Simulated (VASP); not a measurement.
# Mg2Co with LDA: from relaxation to properties, part 4 of 6

Aim: relax Mg2Co, then compute properties on the relaxed cell. The cell is invented: other elements were put on sites of a known structure type. It may not be a known or stable phase. A warning ahead: between some runs the electronic state changes, as is said there, so values from before and after such a change belong to different solutions.

VASP 6.6.1, plane waves and PAW; the level of theory is named at each step.

Still holding for the runs below: The cell holds one magnetic atom, so no antiferromagnetic order fits into it.

So far, moment of the cell, from the last line of the log (μB): step 3 (second relaxation) 1.26. The relaxed cell has a = 2.702, c = 6.793 Å (conventional setting).

### 5. Band structure (LDA)

This step: LDA, spin-polarised from a ferromagnetic start; plane waves and PAW (Mg, Co); invented cell (VASP 6.6.1).

Levels along the symmetry lines show where the bands peak and cross; KPOINTS_OPT computes them in the converged potential.

Input file INCAR:

```
SYSTEM = Mg2Co
PREC = Accurate
ENCUT = 400
EDIFF = 1E-06
NELM = 100
ISMEAR = -1
SIGMA = 0.05
LREAL = .FALSE.
ALGO = Normal
GGA = CA
ISPIN = 2
MAGMOM = -0.009 -0.009 1.315
LMAXMIX = 4
LORBIT = 11
LWAVE = .FALSE.
LCHARG = .FALSE.
```

Input file POSCAR:

```
Mg2Co
1.0
    2.7016898208      0.0000000000      0.0000000000
    0.0000000000      2.7016898208      0.0000000000
    0.0000000000      0.0000000000      6.7929541134
Mg Co
2 1
Direct
    0.5000000000      0.0000000000      0.8146353671
    0.0000000000      0.5000000000      0.1853646329
    0.0000000000      0.0000000000      0.5000000000
```

Input file KPOINTS:

```
Automatic mesh
0
Gamma
8 8 4
0 0 0
```

Input file KPOINTS_OPT:

```
Line mode
16
Line-mode
Reciprocal
  0.00000000   0.00000000   0.00000000 GAMMA
  0.00000000   0.50000000   0.00000000 X

  0.00000000   0.50000000   0.00000000 X
  0.50000000   0.50000000   0.00000000 M

  0.50000000   0.50000000   0.00000000 M
  0.00000000   0.00000000   0.00000000 GAMMA

  0.00000000   0.00000000   0.00000000 GAMMA
  0.00000000   0.00000000   0.50000000 Z

  0.00000000   0.00000000   0.50000000 Z
  0.00000000   0.50000000   0.50000000 R

  0.00000000   0.50000000   0.50000000 R
  0.50000000   0.50000000   0.50000000 A

  0.50000000   0.50000000   0.50000000 A
  0.00000000   0.00000000   0.50000000 Z

  0.00000000   0.50000000   0.00000000 X
  0.00000000   0.50000000   0.50000000 R

  0.50000000   0.50000000   0.00000000 M
  0.50000000   0.50000000   0.50000000 A
```

PAW data sets: Mg and Co (LDA family, release 64).

The run is started by

```sh
$ mpirun -np 1 vasp_std
```

Output:

```text
[... set-up lines as in an earlier step ...]
 entering main loop
       N       E                     dE             d eps       ncg     rms          rms(c)
DAV:   1     0.348853827274E+02    0.34885E+02   -0.43599E+03  1980   0.855E+02
DAV:   2    -0.993873322217E+01   -0.44824E+02   -0.41149E+02  1995   0.164E+02
DAV:   3    -0.111740200898E+02   -0.12353E+01   -0.12097E+01  2385   0.347E+01
DAV:   4    -0.111913301040E+02   -0.17310E-01   -0.17301E-01  2310   0.374E+00
DAV:   5    -0.111918314364E+02   -0.50133E-03   -0.50130E-03  2347   0.677E-01    0.983E+00
DAV:   6    -0.161240702627E+02   -0.49322E+01   -0.52357E+01  2290   0.106E+02    0.236E+01
DAV:   7    -0.102739419330E+02    0.58501E+01   -0.20708E+01  2391   0.654E+01    0.210E+00
DAV:   8    -0.102585625239E+02    0.15379E-01   -0.11041E+00  2642   0.110E+01    0.234E+00
DAV:   9    -0.102229836467E+02    0.35579E-01   -0.13152E-01  2330   0.525E+00    0.740E-01
DAV:  10    -0.102181968887E+02    0.47868E-02   -0.11986E-02  2936   0.129E+00    0.247E-01
DAV:  11    -0.102176368189E+02    0.56007E-03   -0.96618E-04  2625   0.316E-01    0.200E-01
DAV:  12    -0.102173570710E+02    0.27975E-03   -0.12237E-03  2666   0.427E-01    0.126E-01
DAV:  13    -0.102172600207E+02    0.97050E-04   -0.13395E-04  2818   0.175E-01    0.892E-02
DAV:  14    -0.102172363067E+02    0.23714E-04   -0.55665E-05  2453   0.113E-01    0.538E-02
DAV:  15    -0.102172220933E+02    0.14213E-04   -0.56012E-05  2611   0.976E-02    0.149E-02
DAV:  16    -0.102172210894E+02    0.10039E-05   -0.15988E-06  1178   0.203E-02    0.692E-03
DAV:  17    -0.102172207717E+02    0.31770E-06   -0.76121E-07  1062   0.103E-02
   1 F= -.10217221E+02 E0= -.10203757E+02  d E =-.269272E-01  mag=     1.2570
 Start KPOINTS_OPT (optional k-point list driver)
k-point batch [1-45\144]
       N       E                     dE             ncg
DAV:   1     0.325532344282E+04   -0.12469E+05     1980
DAV:   2     0.146043686889E+04   -0.17949E+04     2016
DAV:   3     0.141218366945E+04   -0.48253E+02     2382
DAV:   4     0.141149674932E+04   -0.68692E+00     2376
DAV:   5     0.141147964399E+04   -0.17105E-01     2388
DAV:   6     0.141147872351E+04   -0.92048E-03     2754
DAV:   7     0.141147871519E+04   -0.83235E-05     1924
DAV:   8     0.141147871461E+04   -0.57381E-06     1392
[...]
k-point batch [136-144\144]
       N       E                     dE             ncg
DAV:   1     0.151772689029E+05   -0.42049E+04      396
DAV:   2     0.147320352904E+05   -0.44523E+03      396
DAV:   3     0.147181529073E+05   -0.13882E+02      561
DAV:   4     0.147179076490E+05   -0.24526E+00      508
DAV:   5     0.147179009289E+05   -0.67201E-02      535
DAV:   6     0.147179007758E+05   -0.15312E-03      549
DAV:   7     0.147179007734E+05   -0.23680E-05      505
DAV:   8     0.147179007734E+05   -0.45940E-07      344
```

Elapsed: 2.2 min, on 1 MPI rank of AMD EPYC 7R43, shared host; peak memory 0.14 GiB.

OUTCAR, selected parts (step 5):

```text
   NELECT =      13.0000    total number of electrons

 E-fermi :   4.5318

 spin component 1
 k-point     1 :       0.0000    0.0000    0.0000
  band No.  band energies     occupation
    ...
      4       1.8844      1.00000
      5       2.4965      1.00000
      6       3.3948      1.00000
      7       3.3948      1.00000
      8       3.5328      1.00000
      9       9.0881      0.00000
     10      10.8398      0.00000
     11      14.3655      0.00000

 k-point     2 :       0.1250    0.0000    0.0000
  band No.  band energies     occupation
    ...
      4       1.9851      1.00000
      5       2.5666      1.00000
      6       3.3158      1.00000
      7       3.4108      1.00000
      8       3.4429      1.00000
      9       9.3852      0.00000
     10      11.0290      0.00000
     11      11.9830      0.00000

  Total        0.0004779      0.0004779      0.0241262      0.0000000      0.0000000      0.0000000
  in kB        0.0154423      0.0154423      0.7795979      0.0000000      0.0000000      0.0000000
  external PRESSURE =       0.2701609 kB  Pullay stress =       0.0000000 kB

 POSITION                                       TOTAL-FORCE (eV/Angst)
 -----------------------------------------------------------------------------------
      1.35084      0.00000      5.53378         0.000000     -0.000000     -0.006331
      0.00000      1.35084      1.25917         0.000000     -0.000000      0.006331
      0.00000      0.00000      3.39648        -0.000000      0.000000      0.000000
 -----------------------------------------------------------------------------------
    total drift:                                0.000000      0.000000      0.000000

  FREE ENERGIE OF THE ION-ELECTRON SYSTEM (eV)
  ---------------------------------------------------
  free  energy   TOTEN  =       -10.2172207717 eV

  energy  without entropy=      -10.1902935522  energy(sigma->0) =      -10.20375716

[... 10 parts as in an earlier step ...]

[... 13 further parts left out ...]
```

Numbers from this step:

- pressure: 0.02702 GPa

Spin up. Electronic bands along the path, in eV, zero at the Fermi level; # counts the bands kept in this run:

```tsv
point	#4	#5	#6	#7	#8	#9
Γ	-2.65	-2.04	-1.14	-1.14	-1.00	4.56
0.53 of the way	-2.15	-1.77	-1.33	-1.24	-1.08	3.35
X	-2.33	-1.58	-1.03	-0.65	0.36	0.46
0.47 of the way	-1.75	-1.60	-1.02	-0.12	1.62	1.89
M	-1.71	-0.30	2.34	2.39	2.39	2.43
0.47 of the way	-1.72	-1.71	-1.49	-1.07	-0.30	4.09
Γ	-2.65	-2.04	-1.14	-1.14	-1.00	4.56
0.47 of the way	-2.65	-1.80	-1.14	-1.14	-1.00	2.77
Z	-2.66	-1.14	-1.14	-1.00	-0.89	1.02
0.53 of the way	-2.10	-1.90	-1.33	-1.08	0.90	1.89
R	-1.99	-1.64	-1.58	-1.03	-0.96	0.98
0.47 of the way	-1.87	-1.64	-0.74	-0.49	0.43	1.28
A	-1.66	-0.30	1.98	2.26	2.76	2.76
0.47 of the way	-1.86	-1.71	-1.66	-1.30	2.39	2.96
Z	-2.66	-1.14	-1.14	-1.00	-0.89	1.02
jump to X	-2.33	-1.58	-1.03	-0.65	0.36	0.46
0.47 of the way	-2.18	-1.58	-1.33	-1.03	-0.18	0.80
R	-1.99	-1.64	-1.58	-1.03	-0.96	0.98
jump to M	-1.71	-0.30	2.34	2.39	2.39	2.43
0.47 of the way	-1.69	-0.30	2.20	2.30	2.53	2.53
A	-1.66	-0.30	1.98	2.26	2.76	2.76
```

Of the projections kept (Mg, Co), the largest for each band there, as a share of the weight inside these atoms' spheres; weight between the spheres isn't counted:

```tsv
point	#4	#5	#6	#7	#8	#9
Γ	Co 1.00	Co 0.96	Co 1.00	Co 1.00	Co 1.00	Mg 0.53
X	Co 0.97	Co 1.00	Co 1.00	Co 0.84	Mg 0.59	Co 0.69
M	Co 0.96	Co 1.00	Mg 0.86	Co 0.56	Co 0.56	Mg 0.55
Γ	Co 1.00	Co 0.96	Co 1.00	Co 1.00	Co 1.00	Mg 0.53
Z	Co 0.99	Co 1.00	Co 1.00	Co 1.00	Co 0.51	Co 0.67
R	Co 0.74	Co 0.67	Co 1.00	Co 1.00	Co 0.64	Co 0.91
```

The electronic bands as a text plot (rows in eV):

```
    5.2 |  *                 **
    4.7 |**                 *  **
    4.1 |                  *                       **
    3.6 |   *        * *         *                   *
    3.0 |           *** ***                      **  **
    2.5 |          **  **               *       ***** *       ***
    1.9 |    *     *  *           *    *       * **    *       **
    1.4 |         *    * *           **  *   ** * *    ***
    0.8 |     *  **  *    *        **  ** *** **   *      ****
    0.3 |      **  **   * *           *      * *        *
   -0.3 |     *  ** * ***  *         *   *  * * *****    *  * ***
   -0.8 |** *****  ***   * ******************* *   ***    ****
   -1.4 |***********      ******************  *      *********
   -1.9 |******   ****************    **  ***************    ****
   -2.5 |***  ********  ******************* *****  **   ******
   -3.0 |   ************** **     *       **** ******       *****
   -3.6 |   *  ***        *  **  *       *           *      *
   -4.1 | **                  **        *             *
   -4.7 |*    *            *    *       *
   -5.2 |    *                   *     *               *
   -5.8 |                   *         **                *
   -6.3 |   *                *    *  **                 **
   -6.9 |  *                  *    ***                    **
   -7.4 |**                    ****
         Γ     X      M         Γ  Z      R      A        Z|XR|MA
```

Spin down. The electronic bands at the labelled points (eV, zero at the Fermi level; # counts the bands kept in this run):

```tsv
point	#2	#3	#4	#5	#6	#7	#8	#9
Γ	-4.46	-4.45	-1.68	-1.25	0.02	0.02	0.61	4.59
0.53 of the way	-3.35	-3.05	-1.30	-0.96	-0.36	0.09	0.23	3.42
X	-2.55	-2.17	-1.53	-0.16	-0.06	0.15	0.44	0.53
0.47 of the way	-2.00	-1.76	-0.83	-0.62	-0.48	0.42	1.79	2.17
M	-1.19	-1.19	-0.95	0.89	2.38	2.43	2.43	2.62
0.47 of the way	-2.43	-1.82	-0.77	-0.74	-0.63	-0.01	0.36	4.14
Γ	-4.46	-4.45	-1.68	-1.25	0.02	0.02	0.61	4.59
0.47 of the way	-5.73	-3.02	-1.68	-1.18	0.02	0.02	0.61	2.92
Z	-6.69	-2.07	-1.71	-0.87	0.02	0.02	0.61	1.36
0.53 of the way	-5.24	-1.59	-1.33	-1.05	0.09	0.23	1.11	2.10
R	-2.75	-2.10	-1.52	-1.24	-0.60	-0.06	0.15	1.81
0.47 of the way	-1.81	-1.69	-1.33	-0.71	-0.17	-0.15	0.90	2.00
A	-1.22	-1.22	-0.87	0.89	1.98	2.22	2.82	2.82
0.47 of the way	-3.88	-1.11	-1.02	-0.68	-0.65	-0.08	2.59	3.10
Z	-6.69	-2.07	-1.71	-0.87	0.02	0.02	0.61	1.36
jump to X	-2.55	-2.17	-1.53	-0.16	-0.06	0.15	0.44	0.53
0.47 of the way	-2.67	-1.91	-1.65	-0.94	-0.06	0.01	0.15	1.35
R	-2.75	-2.10	-1.52	-1.24	-0.60	-0.06	0.15	1.81
jump to M	-1.19	-1.19	-0.95	0.89	2.38	2.43	2.43	2.62
0.47 of the way	-1.20	-1.20	-0.92	0.89	2.28	2.31	2.58	2.58
A	-1.22	-1.22	-0.87	0.89	1.98	2.22	2.82	2.82
```

Of the projections kept (Mg, Co), the largest for each band there, as a share of the weight inside these atoms' spheres; weight between the spheres isn't counted:

```tsv
point	#2	#3	#4	#5	#6	#7	#8	#9
Γ	Mg 0.72	Co 0.75	Co 1.00	Co 0.96	Co 1.00	Co 1.00	Co 1.00	Mg 0.53
X	Mg 0.65	Co 0.88	Co 0.96	Co 0.83	Co 1.00	Co 1.00	Mg 0.53	Co 0.69
M	Co 0.97	Co 0.97	Co 0.93	Co 1.00	Mg 0.81	Co 0.53	Co 0.53	Co 0.52
Γ	Mg 0.72	Co 0.75	Co 1.00	Co 0.96	Co 1.00	Co 1.00	Co 1.00	Mg 0.53
Z	Co 0.69	Co 0.92	Co 0.99	Co 0.56	Co 1.00	Co 1.00	Co 1.00	Co 0.73
R	Co 0.71	Mg 0.68	Co 0.67	Co 0.96	Co 0.78	Co 1.00	Co 1.00	Co 0.93
```

The electronic bands as a text plot (rows in eV):

```
    5.3 |                    **
    4.8 |***                *  **
    4.2 |                  *                       **
    3.7 |   *        *           *                   *
    3.1 |           *******                       *  **
    2.5 |          **  **         *     *      ****** **      ***
    2.0 |    *     *  *               ** ******* **     *       *
    1.4 |         *  * * *         ***        * * *    * *****
    0.9 |     *  *  ***** *           ***    * *****    *     ***
    0.3 |*************  *  ******************  *   **  *******
   -0.2 |************    *************  *******    * *********
   -0.8 |   ***   *** ** *****     *** ** ***** *** ********* ***
   -1.3 |********** *******  ******  *********************   ****
   -1.9 |**   *  ******** **   ********  ***********    *********
   -2.4 |    ******      * **     *        ***      *       *
   -3.0 |   **  ***         *            **          *      **
   -3.5 |   *  *          *  **  *       *           *
   -4.1 | **                  **        *             *
   -4.6 |*    *            *    *       *
   -5.2 |    *                   *     *               *
   -5.8 |                   *         **                *
   -6.3 |   *                *    *  **                 **
   -6.9 |  *                  *    ***                   ***
   -7.4 |**                    ****
         Γ     X      M         Γ  Z      R      A        Z|XR|MA
```

There is no gap in this state.

Spin up: of the bands kept, 3 cross the Fermi level on this path. Spin down: of the bands kept, 3 cross the Fermi level on this path.

### 6. Total and projected DOS (LDA)

A density of states needs more k-points than a total energy, and tetrahedra (ISMEAR = -5) or a smearing that fits the mesh; LORBIT projects the states on the PAW spheres. The mesh is finer than in the run before.

INCAR: that of step 5 with these lines changed.

```diff
@@ -5,3 +5,3 @@
 NELM = 100
-ISMEAR = -1
+ISMEAR = -5
 SIGMA = 0.05
@@ -16 +16,2 @@
 LCHARG = .FALSE.
+NEDOS = 2001
```

POSCAR is that of step 5.

Input file KPOINTS:

```
Automatic mesh
0
Gamma
12 12 5
0 0 0
```

The run is started by

```sh
$ mpirun -np 1 vasp_std
```

Output:

```text
[... set-up lines as in an earlier step ...]
 entering main loop
       N       E                     dE             d eps       ncg     rms          rms(c)
DAV:   1     0.336160094328E+02    0.33616E+02   -0.43167E+03  3696   0.840E+02
DAV:   2    -0.998464665902E+01   -0.43601E+02   -0.40063E+02  3720   0.161E+02
DAV:   3    -0.111510823703E+02   -0.11664E+01   -0.11439E+01  4437   0.336E+01
DAV:   4    -0.111678055857E+02   -0.16723E-01   -0.16727E-01  4220   0.367E+00
DAV:   5    -0.111682791368E+02   -0.47355E-03   -0.47333E-03  4395   0.666E-01    0.102E+01
DAV:   6    -0.166556123464E+02   -0.54873E+01   -0.57965E+01  4243   0.111E+02    0.246E+01
DAV:   7    -0.102836707869E+02    0.63719E+01   -0.22047E+01  4470   0.676E+01    0.296E+00
DAV:   8    -0.102221380098E+02    0.61533E-01   -0.16404E+00  5094   0.129E+01    0.295E+00
DAV:   9    -0.101821446636E+02    0.39993E-01   -0.17531E-01  4331   0.541E+00    0.109E+00
DAV:  10    -0.101746814307E+02    0.74632E-02   -0.24097E-02  5390   0.192E+00    0.287E-01
DAV:  11    -0.101738450160E+02    0.83641E-03   -0.20503E-03  5281   0.469E-01    0.176E-01
DAV:  12    -0.101736886001E+02    0.15642E-03   -0.34841E-04  4753   0.223E-01    0.176E-01
DAV:  13    -0.101736633031E+02    0.25297E-04   -0.53255E-04  4796   0.284E-01    0.567E-02
DAV:  14    -0.101736251462E+02    0.38157E-04   -0.71069E-05  4603   0.135E-01    0.441E-02
DAV:  15    -0.101735976524E+02    0.27494E-04   -0.27683E-05  4338   0.454E-02    0.256E-02
DAV:  16    -0.101735990609E+02   -0.14085E-05   -0.42509E-06  2602   0.347E-02    0.159E-02
DAV:  17    -0.101736022267E+02   -0.31658E-05   -0.32159E-06  2371   0.204E-02    0.416E-03
DAV:  18    -0.101736034732E+02   -0.12466E-05   -0.43010E-07  1923   0.708E-03    0.293E-03
DAV:  19    -0.101736035847E+02   -0.11142E-06   -0.19888E-07  1908   0.596E-03
   1 F= -.10173604E+02 E0= -.10173604E+02  d E =0.000000E+00  mag=     1.2834
 -----------------------------------------------------------------------------
|                                                                             |
|           W    W    AA    RRRRR   N    N  II  N    N   GGGG   !!!           |
|           W    W   A  A   R    R  NN   N  II  NN   N  G    G  !!!           |
|           W    W  A    A  R    R  N N  N  II  N N  N  G       !!!           |
|           W WW W  AAAAAA  RRRRR   N  N N  II  N  N N  G  GGG   !            |
|           WW  WW  A    A  R   R   N   NN  II  N   NN  G    G                |
|           W    W  A    A  R    R  N    N  II  N    N   GGGG   !!!           |
|                                                                             |
|     Tetrahedron method does not include variations of the Fermi             |
|     occupations, so forces and stress will be inaccurate. We suggest        |
|     using a different smearing scheme ISMEAR = 1 or 2 for metals in         |
|     relaxations.                                                            |
|                                                                             |
 -----------------------------------------------------------------------------
```

The job ended after 93 s (1 MPI rank; peak memory 0.14 GiB).

OUTCAR, selected parts (step 6):

```text
   k-points           NKPTS =     84   k-points in BZ     NKDIM =     84   number of bands    NBANDS=     11

   NELECT =      13.0000    total number of electrons

 E-fermi :   4.5489

 spin component 1
 k-point     1 :       0.0000    0.0000    0.0000
  band No.  band energies     occupation
    ...
      4       1.9111      1.00000
      5       2.4898      1.00000
      6       3.3986      1.00000
      7       3.3986      1.00000
      8       3.4815      1.00000
      9       9.0812      0.00000
     10      10.8302      0.00000
     11      14.3495      0.00000

 k-point     2 :       0.0833    0.0000    0.0000
  band No.  band energies     occupation
    ...
      4       1.9561      1.00000
      5       2.5216      1.00000
      6       3.3592      1.00000
      7       3.4059      1.00000
      8       3.4402      1.00000
      9       9.2241      0.00000
     10      10.9181      0.00000
     11      13.0213      0.00000

  Total        0.0225034      0.0225034     -0.0548485      0.0000000     -0.0000000      0.0000000
  in kB        0.7271569      0.7271569     -1.7723356      0.0000000     -0.0000000      0.0000000
  external PRESSURE =      -0.1060072 kB  Pullay stress =       0.0000000 kB

 POSITION                                       TOTAL-FORCE (eV/Angst)
 -----------------------------------------------------------------------------------
      1.35084      0.00000      5.53378        -0.000000     -0.000000     -0.041797
      0.00000      1.35084      1.25917         0.000000      0.000000      0.041797
      0.00000      0.00000      3.39648         0.000000      0.000000      0.000000
 -----------------------------------------------------------------------------------
    total drift:                                0.000000      0.000000      0.000000

  FREE ENERGIE OF THE ION-ELECTRON SYSTEM (eV)
  ---------------------------------------------------
  free  energy   TOTEN  =       -10.1736035847 eV

  energy  without entropy=      -10.1736035847  energy(sigma->0) =      -10.17360358

 magnetization (x)
# of ion       s       p       d       tot
------------------------------------------
    1       -0.003  -0.003  -0.001  -0.006
    2       -0.003  -0.003  -0.001  -0.006
    3        0.003   0.004   1.306   1.313
--------------------------------------------------
tot         -0.003  -0.002   1.305   1.300

[... 6 parts as in an earlier step ...]

[... 15 further parts left out ...]
```

With tetrahedra the forces and stress of a metal are not exact derivatives of the energy.

This step gave:

```
SCF cycles                                           : 19
irreducible k-points                                 : 84
free energy (TOTEN)                                  : -10.17 eV
Fermi energy                                         : 4.549 eV
pressure                                             : -0.01060 GPa
moment of the cell, from the last line of the log    : 1.283 μB
DOS at the Fermi level, one point of the energy grid : 4.255 states/eV/cell
```

The density of states has structure finer than the step of the table below, so its rows give means over 0.5 eV, whole bins alone (the curve runs from -8.64 to 2.29 eV). Peaks (eV: height): total up -2.35: 3.05, -2.14: 3.26, -1.91: 4.33, -1.41: 4.57; total down -1.34: 2.99, -1.04: 4.79, 0.06: 6.06; Co d up -3.11: 0.997, -2.14: 2.52, -1.91: 3.41, -1.41: 3.92; Co d down -1.21: 2.14, -1.04: 3.38, 0.06: 5.08.

States under -8.6 eV and over 2.3 eV are left out. Density of states against energy, zero at the Fermi level; means over each step; values in states/eV/cell:

```tsv
energy (eV)	total up	total down	Co d up	Co d down
-8.0	0	0	0	0
-7.5	0.0604	0.0533	8.5e-5	7.2e-5
-7.0	0.149	0.146	4.4e-4	3.5e-4
-6.5	0.175	0.168	0.00113	8.3e-4
-6.0	0.224	0.218	0.00254	0.00167
-5.5	0.267	0.258	0.00533	0.00319
-5.0	0.310	0.296	0.0120	0.00620
-4.5	0.361	0.338	0.0249	0.0116
-4.0	0.463	0.392	0.0639	0.0244
-3.5	0.647	0.460	0.169	0.0493
-3.0	1.17	0.559	0.608	0.100
-2.5	1.93	0.690	1.37	0.192
-2.0	3.07	0.977	2.36	0.458
-1.5	2.52	2.18	2.05	1.42
-1.0	1.90	2.62	1.49	1.90
-0.5	0.734	1.40	0.358	1.05
0.0	0.614	2.63	0.161	2.14
0.5	0.528	1.31	0.103	0.852
1.0	0.526	0.617	0.101	0.212
1.5	0.510	0.513	0.0915	0.134
2.0	0.549	0.591	0.0767	0.147
```

The finer mesh and the other smearing move the Fermi level by +0.02 eV from the 8×8×4 run, a small shift, which tests the Fermi level alone.

(Continued in part 5 of 6.)

[Lines on the potential files, build, host, timing and source positions are cut from VASP's logs without a mark.]

[Logs are printed without paths, hosts, clocks, repeated set-up lines and the standing remarks that a program may print on its own settings, such as how far it seeks lower states.]

[Hosts, paths, dates, database ids (printed as entryN), source tags and the programs' standing remarks are cut or masked in the printed files.]

[A measured line is paired with the nearest computed mode of its activity, which favours agreement.]

[In band tables of VASP the shares of atoms and orbitals are scaled to a sum of 1 inside the atoms' spheres.]
